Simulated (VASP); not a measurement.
# Mg3Ge4As8 (a cell with a defect) in VASP: single point with PBE

Aim: the single point of Mg3Ge4As8 (a cell with a defect) with PBE.

Program: VASP 6.6.1. These are calculated values, not measurements. Logs are shortened: lines on timing, memory, paths and dates and some standing lists are left out, and cuts for length are marked.

**1. The cell of the first run**

The cell holds a defect, 15 atoms: a = 7.060 Å, b = 7.060 Å, c = 8.516 Å, α = 90.00°, β = 90.00°, γ = 105.82°.

**2. Single point, PBE**

The input, INCAR:

```
SYSTEM = Mg3Ge4As8
PREC = Accurate ; ENCUT = 520
EDIFF = 1E-6 ; ISMEAR = 0
SIGMA = 0.05 ; LREAL = .FALSE.
LASPH = .TRUE. ; NELM = 120
ALGO = Normal ; ISIF = 2
LWAVE = .FALSE. ; LCHARG = .FALSE.
GGA = PE ; NBANDS = 64
GGA_COMPAT = .FALSE.
```

The input, KPOINTS:

```
Automatic mesh
0
G
  4 4 4
  0 0 0
```

The input, POSCAR:

```
Mg3Ge4As8
1.0
    3.0107026189     -3.0107026189      5.6316840891
    3.0107026189     -3.0107026189     -5.6316840891
    6.0214052377      6.0214052377      0.0000000000
Mg Ge As
3 4 8
Direct
    0.4993050371      0.0006948602      0.7500000119
    0.0025241587      1.0070091246      0.0158168229
    0.4929908280      0.4974758097      0.4841832404
    0.5072800874      0.5048784967      0.0055589183
   -0.0048785165     -0.0072801072      0.4944410619
    0.5020615780     -0.0020615147      0.2500000316
    0.0034938453      0.4965060519      0.7500000119
    0.3892422265      0.1411562227      0.0132316290
    0.8927669652      0.6192576604      0.4981095578
    0.3507677502      0.6370146303      0.2289686453
    0.8892015301      0.1273272964      0.7419131953
    0.3588437575      0.1107577538      0.4867683513
    0.8807422804      0.6072329756      1.0018903830
    0.8629853223      0.1492322182      0.2710314180
    0.3726726721      0.6107984225      0.7580868285
```

Potentials or basis: VASP PAW PBE potentials, release 64 (Mg, Ge_d, As).

The run is started by

```sh
$ cat potpaw_PBE.64/Mg/POTCAR potpaw_PBE.64/Ge_d/POTCAR potpaw_PBE.64/As/POTCAR > POTCAR
$ mpirun -np 1 vasp_std > vasp.out
```

OUTCAR:

```text
SYSTEM = Mg3Ge4As8
   PREC = Accurate
   ENCUT = 520
   EDIFF = 1E-6
   ISMEAR = 0
   LREAL = .FALSE.
   LASPH = .TRUE.
   NELM = 120
   ISIF = 2
   GGA = PE

 ion  position               nearest neighbor table
   1  0.499  0.001  0.750-   8 2.65  12 2.65  15 2.65  11 2.65
   2  0.003  0.007  0.016-   8 2.63  11 2.68  14 2.69  13 2.72
   3  0.493  0.497  0.484-  12 2.63  15 2.68  10 2.69   9 2.72
   4  0.507  0.505  0.006-   8 2.48  10 2.50  15 2.51  13 2.54
   5  0.995  0.993  0.494-  12 2.48  14 2.50  11 2.51   9 2.54
   6  0.502  0.998  0.250-  12 2.48   8 2.48  14 2.49  10 2.49
   7  0.003  0.497  0.750-  11 2.51  15 2.51  13 2.52   9 2.52
   8  0.389  0.141  0.013-   4 2.48   6 2.48   2 2.63   1 2.65
   9  0.893  0.619  0.498-   7 2.52   5 2.54   3 2.72
  10  0.351  0.637  0.229-   6 2.49   4 2.50   3 2.69
  11  0.889  0.127  0.742-   5 2.51   7 2.51   1 2.65   2 2.68
  12  0.359  0.111  0.487-   5 2.48   6 2.48   3 2.63   1 2.65
  13  0.881  0.607  0.002-   7 2.52   4 2.54   2 2.72
  14  0.863  0.149  0.271-   6 2.49   5 2.50   2 2.69
  15  0.373  0.611  0.758-   4 2.51   7 2.51   1 2.65   3 2.68

  LATTYP: Found a base centered orthorhombic cell.
 ALAT       =     8.5155529518
 B/A-ratio  =     1.3226819494
 C/A-ratio  =     1.0000000000

  Lattice vectors:

 A1 = (   3.0107026189,  -3.0107026189,   5.6316840891)
 A2 = (   3.0107026189,  -3.0107026189,  -5.6316840891)
 A3 = (   6.0214052377,   6.0214052377,   0.0000000000)

Analysis of symmetry for initial positions (statically):
=====================================================================
 Subroutine PRICEL returns:
 Original cell was already a primitive cell.

 Routine SETGRP: Setting up the symmetry group for a
 base centered orthorhombic supercell.

 Subroutine GETGRP returns: Found  2 space group operations
 (whereof  1 operations were pure point group operations)
 out of a pool of  8 trial point group operations.

The static configuration has the point symmetry C_1 .
 The point group associated with its full space group is C_2 .

Analysis of symmetry for dynamics (positions and initial velocities):
=====================================================================
 Subroutine PRICEL returns:
 Original cell was already a primitive cell.

 Routine SETGRP: Setting up the symmetry group for a
 base centered orthorhombic supercell.

 Subroutine GETGRP returns: Found  2 space group operations
 (whereof  1 operations were pure point group operations)
 out of a pool of  8 trial point group operations.

The dynamic configuration has the point symmetry C_1 .
 The point group associated with its full space group is C_2 .

 Subroutine INISYM returns: Found  2 space group operations
 (whereof  1 operations are pure point group operations),
 and found     1 'primitive' translations

----------------------------------------------------------------------------------------

                                     Primitive cell

  volume of cell :     408.3796

  direct lattice vectors                    reciprocal lattice vectors
     3.010702619 -3.010702619  5.631684089     0.083037095 -0.083037095  0.088783389
     3.010702619 -3.010702619 -5.631684089     0.083037095 -0.083037095 -0.088783389
     6.021405238  6.021405238  0.000000000     0.083037095  0.083037095  0.000000000

  length of vectors
     7.060065594  7.060065594  8.515552952     0.147216876  0.147216876  0.117432186

  position of ions in fractional coordinates (direct lattice)
     0.499305037  0.000694860  0.750000012
     0.002524159  0.007009125  0.015816823
     0.492990828  0.497475810  0.484183240
     0.507280087  0.504878497  0.005558918
     0.995121484  0.992719893  0.494441062
     0.502061578  0.997938485  0.250000032
     0.003493845  0.496506052  0.750000012
     0.389242227  0.141156223  0.013231629
     0.892766965  0.619257660  0.498109558
     0.350767750  0.637014630  0.228968645
     0.889201530  0.127327296  0.741913195
     0.358843757  0.110757754  0.486768351
     0.880742280  0.607232976  0.001890383
     0.862985322  0.149232218  0.271031418
     0.372672672  0.610798422  0.758086828

  ion indices of the primitive-cell ions
   primitive index   ion index
                 1           1
                 2           2
                 3           3
                 4           4
                 5           5
                 6           6
                 7           7
                 8           8
                 9           9
                10          10
                11          11
                12          12
                13          13
                14          14
                15          15

----------------------------------------------------------------------------------------

 KPOINTS: Automatic mesh

Automatic generation of k-mesh.
 Grid dimensions read from file:
 generate k-points for:    4    4    4

 Generating k-lattice:

  Cartesian coordinates                     Fractional coordinates (reciprocal lattice)
     0.020759274 -0.020759274  0.022195847     0.250000000  0.000000000  0.000000000
     0.020759274 -0.020759274 -0.022195847     0.000000000  0.250000000  0.000000000
     0.020759274  0.020759274  0.000000000     0.000000000  0.000000000  0.250000000

  Length of vectors
     0.036804219  0.036804219  0.029358047

  Shift w.r.t. Gamma in fractional coordinates (k-lattice)
     0.000000000  0.000000000  0.000000000

 Subroutine IBZKPT returns following result:
 ===========================================

 Found     24 irreducible k-points:

 Following reciprocal coordinates:
            Coordinates               Weight
  0.000000  0.000000  0.000000      1.000000
  0.250000  0.000000  0.000000      4.000000
  0.500000  0.000000  0.000000      2.000000
  0.250000  0.250000  0.000000      2.000000
  0.500000  0.250000  0.000000      4.000000
 -0.250000  0.250000  0.000000      2.000000
[... 16 lines left out ...]
 -0.250000  0.250000  0.500000      2.000000
  0.500000  0.500000  0.500000      1.000000
   k-points           NKPTS =     24   k-points in BZ     NKDIM =     24   number of bands    NBANDS=     64
   number of dos      NEDOS =    301   number of ions     NIONS =     15
   total plane-waves  NPLWV = 186624
   dimension x,y,z NGX =    54 NGY =   54 NGZ =   64
   dimension x,y,z NGXF=   108 NGYF=  108 NGZF=  128
   ions per type =               3   4   8
   NGX,Y,Z   is equivalent  to a cutoff of  12.72, 12.72, 12.49 a.u.
   NGXF,Y,Z  is equivalent  to a cutoff of  25.43, 25.43, 24.99 a.u.
 SYSTEM =  Mg3Ge4As8
   PREC   = accura    normal or accurate (medium, high low for compatibility)
   ISTART =      0    job   : 0-new  1-cont  2-samecut
   ICHARG =      2    charge: 1-file 2-atom 10-const
   ISPIN  =      1    spin polarized calculation?
   LNONCOLLINEAR =      F non collinear calculations
   LSORBIT =      F    spin-orbit coupling
   LASPH  =      T    aspherical Exc in radial PAW
   ENCUT  =  520.0 eV  38.22 Ry    6.18 a.u.  13.13 13.13 15.83*2*pi/ulx,y,z
   NELM   =    120;   NELMIN=  2; NELMDL= -5     # of ELM steps
   EDIFF  = 0.1E-05   stopping-criterion for ELM
   LREAL  =      F    real-space projection
[... 7 lines left out ...]
   TEBEG  =    0.0;   TEEND  =   0.0 temperature during run
   PSTRESS=    0.0 pullay stress
   NELECT =     102.0000    total number of electrons
   NUPDOWN=      -1.0000    fix difference up-down
   EMIN   =  10.00;   EMAX   =-10.00  energy-range for DOS
   EFERMI =   0.00;   METHOD = LEGACY
   ISMEAR =     0;   SIGMA  =   0.05  broadening in eV -4-tet -1-fermi 0-gaus
   EFERMI_NEDOS =   21; number of points for ismear=-14 and -15
   IALGO  =     38    algorithm
   IMIX   =      4    mixing-type and parameters
     AMIX     =   0.40;   BMIX     =  1.00
     AMIX_MAG =   1.60;   BMIX_MAG =  1.00
  volume/ion in A,a.u.               =      27.23       183.73
  Fermi-wavevector in a.u.,A,eV,Ry     =   1.030988  1.948285 14.462122  1.062936
  Thomas-Fermi vector in A             =   2.165114
   LORBIT       =      0    0 simple, 1 ext, 2 COOP (PROOUT), +10 PAW based schemes
   GGA     = PE    functional components
   LHFCALC =     F    Hartree Fock is set to
   AEXX    =    0.0000 exact exchange contribution
   IVDW    =     0    specifies the selected vdW correction
   LEPSILON=     F    determine dielectric tensor
   LRPA    =     F    only Hartree local field effects (RPA)
 non-spin polarized calculation
 Gauss-broadening in eV      SIGMA  =   0.05
  energy-cutoff  :      520.00
  volume of cell :      408.38
 maximum number of plane-waves:     11049
 NGX is ok and might be reduce to    54
   NGX = 27   NGY = 27   NGZ = 31

 number of electron     102.0000016 magnetization

 Free energy of the ion-electron system (eV)
  ---------------------------------------------------
  ext. energy  EPLUGINS =         0.00000000
  ---------------------------------------------------
  free energy    TOTEN  =       -61.40595048 eV

  energy without entropy =      -61.39659649  energy(sigma->0) =      -61.40127348

 E-fermi :   2.1817     XC(G=0):  -8.5874

 val. band max:        2.1761040122   @ k =  -0.2500   0.2500   0.0000
 cond. band min:       2.1941728162   @ k =   0.5000   0.2500   0.0000
 fundamental gap:      0.0180688041
 Fermi energy:         2.1816795574

 k-point     1 :       0.0000    0.0000    0.0000
  band No.  band energies     occupation
      1     -22.2953      2.00000
      2     -22.2900      2.00000
      3     -22.2845      2.00000
      4     -22.2759      2.00000
      5     -22.2724      2.00000
      6     -22.2724      2.00000
[... 1573 lines left out ...]
     62       5.8226      0.00000
     63       5.8822      0.00000
 [bands above 63 left out]

------------------------ aborting loop because EDIFF is reached ----------------------------------------

  FORCE on cell =-STRESS in cart. coord.  units (eV):
  Direction    XX          YY          ZZ          XY          YZ          ZX
  --------------------------------------------------------------------------------------
  -------------------------------------------------------------------------------------
  Total       -4.9616064     -4.0288944     -5.7008542     -0.2227131      0.0000000      0.0000000
  in kB      -19.4656494    -15.8063820    -22.3659075     -0.8737603      0.0000000      0.0000000
  external PRESSURE =     -19.2126463 kB  Pullay stress =       0.0000000 kB

 VOLUME and BASIS-vectors are now :
 -----------------------------------------------------------------------------
  energy-cutoff  :      520.00
  volume of cell :      408.38
      direct lattice vectors                 reciprocal lattice vectors
     3.010702619 -3.010702619  5.631684089     0.083037095 -0.083037095  0.088783389
     3.010702619 -3.010702619 -5.631684089     0.083037095 -0.083037095 -0.088783389
     6.021405238  6.021405238  0.000000000     0.083037095  0.083037095  0.000000000

 POSITION                                       TOTAL-FORCE (eV/Angst)
 -----------------------------------------------------------------------------------
      6.02141      3.01070      2.80801        -0.000000      0.000000     -0.003558
      0.12394      0.06654     -0.02526         0.003755     -0.000769     -0.000193
      5.89746     -0.06654     -0.02526        -0.003755      0.000769     -0.000193
      3.08078     -3.01384      0.01353         0.015218      0.004771      0.007897
      8.96203     -3.00757      0.01353        -0.015218     -0.004771      0.007897
      6.02141     -3.01070     -2.79262        -0.000000      0.000000     -0.001261
      6.02140      3.01070     -2.77649        -0.000000      0.000000      0.003611
      1.67655     -1.51720      1.39714        -0.027878      0.002179      0.004300
      7.55158     -1.55294      1.54032         0.002658      0.003177     -0.008214
      4.35263     -1.59521     -1.61205         0.001718      0.000711      0.001152
      7.52783      1.40689      4.29063        -0.004884      0.038031     -0.004337
      4.34486      1.51720      1.39714         0.027878     -0.002179      0.004300
      4.49123     -4.46847      1.54032        -0.002658     -0.003177     -0.008214
      4.67948     -1.41550      4.01963        -0.001718     -0.000711      0.001152
      7.52569      1.60381     -1.34105         0.004884     -0.038031     -0.004337
 -----------------------------------------------------------------------------------
    total drift:                                0.000489      0.000844      0.002705

  FREE ENERGIE OF THE ION-ELECTRON SYSTEM (eV)
  ---------------------------------------------------
  free  energy   TOTEN  =       -61.4059504761 eV

  energy  without entropy=      -61.3965964867  energy(sigma->0) =      -61.40127348
```

Run time: 31 min. Hardware: 1 thread of Intel Xeon 8259CL, shared host; peak memory 0.75 GiB.

Results:

| Item | Value |
| --- | --- |
| Free energy | -61.4060 eV |
| Pressure | -1.9 GPa |
| Largest force | 0.039 eV/Å |
| Band gap on the k mesh | zero (bands 51 and 52 overlap by 0.59 eV) |

Forces on the atoms (eV/Å):
```
Mg   0.000  0.000 -0.004
Mg   0.004 -0.001  0.000
Mg  -0.004  0.001  0.000
Ge   0.015  0.005  0.008
Ge  -0.015 -0.005  0.008
Ge   0.000  0.000 -0.001
Ge   0.000  0.000  0.004
As  -0.028  0.002  0.004
As   0.003  0.003 -0.008
As   0.002  0.001  0.001
As  -0.005  0.038 -0.004
As   0.028 -0.002  0.004
As  -0.003 -0.003 -0.008
As  -0.002 -0.001  0.001
As   0.005 -0.038 -0.004
```

Levels at points of the mesh, in eV from the Fermi level:
```csv
k point,band 47,band 48,band 49,band 50,band 51,band 52,band 53,band 54,band 55,band 56
"(0.00, 0.00, 0.00)",-0.50,-0.23,-0.20,0.15,0.24,0.28,0.94,1.30,1.36,1.81
"(0.50, 0.00, 0.00)",-0.87,-0.75,-0.30,-0.19,0.02,0.11,1.42,1.56,1.86,1.99
"(0.50, 0.50, 0.00)",-0.68,-0.64,-0.56,-0.38,-0.18,0.04,1.27,1.31,1.39,1.52
"(0.00, 0.00, 0.50)",-0.83,-0.80,-0.65,-0.38,-0.11,0.10,1.85,1.89,1.94,2.00
"(0.50, 0.00, 0.50)",-0.84,-0.78,-0.75,-0.71,-0.42,0.03,2.06,2.26,2.33,2.39
"(0.50, 0.50, 0.50)",-0.91,-0.83,-0.58,-0.56,-0.36,-0.34,1.71,1.83,1.93,2.07
```
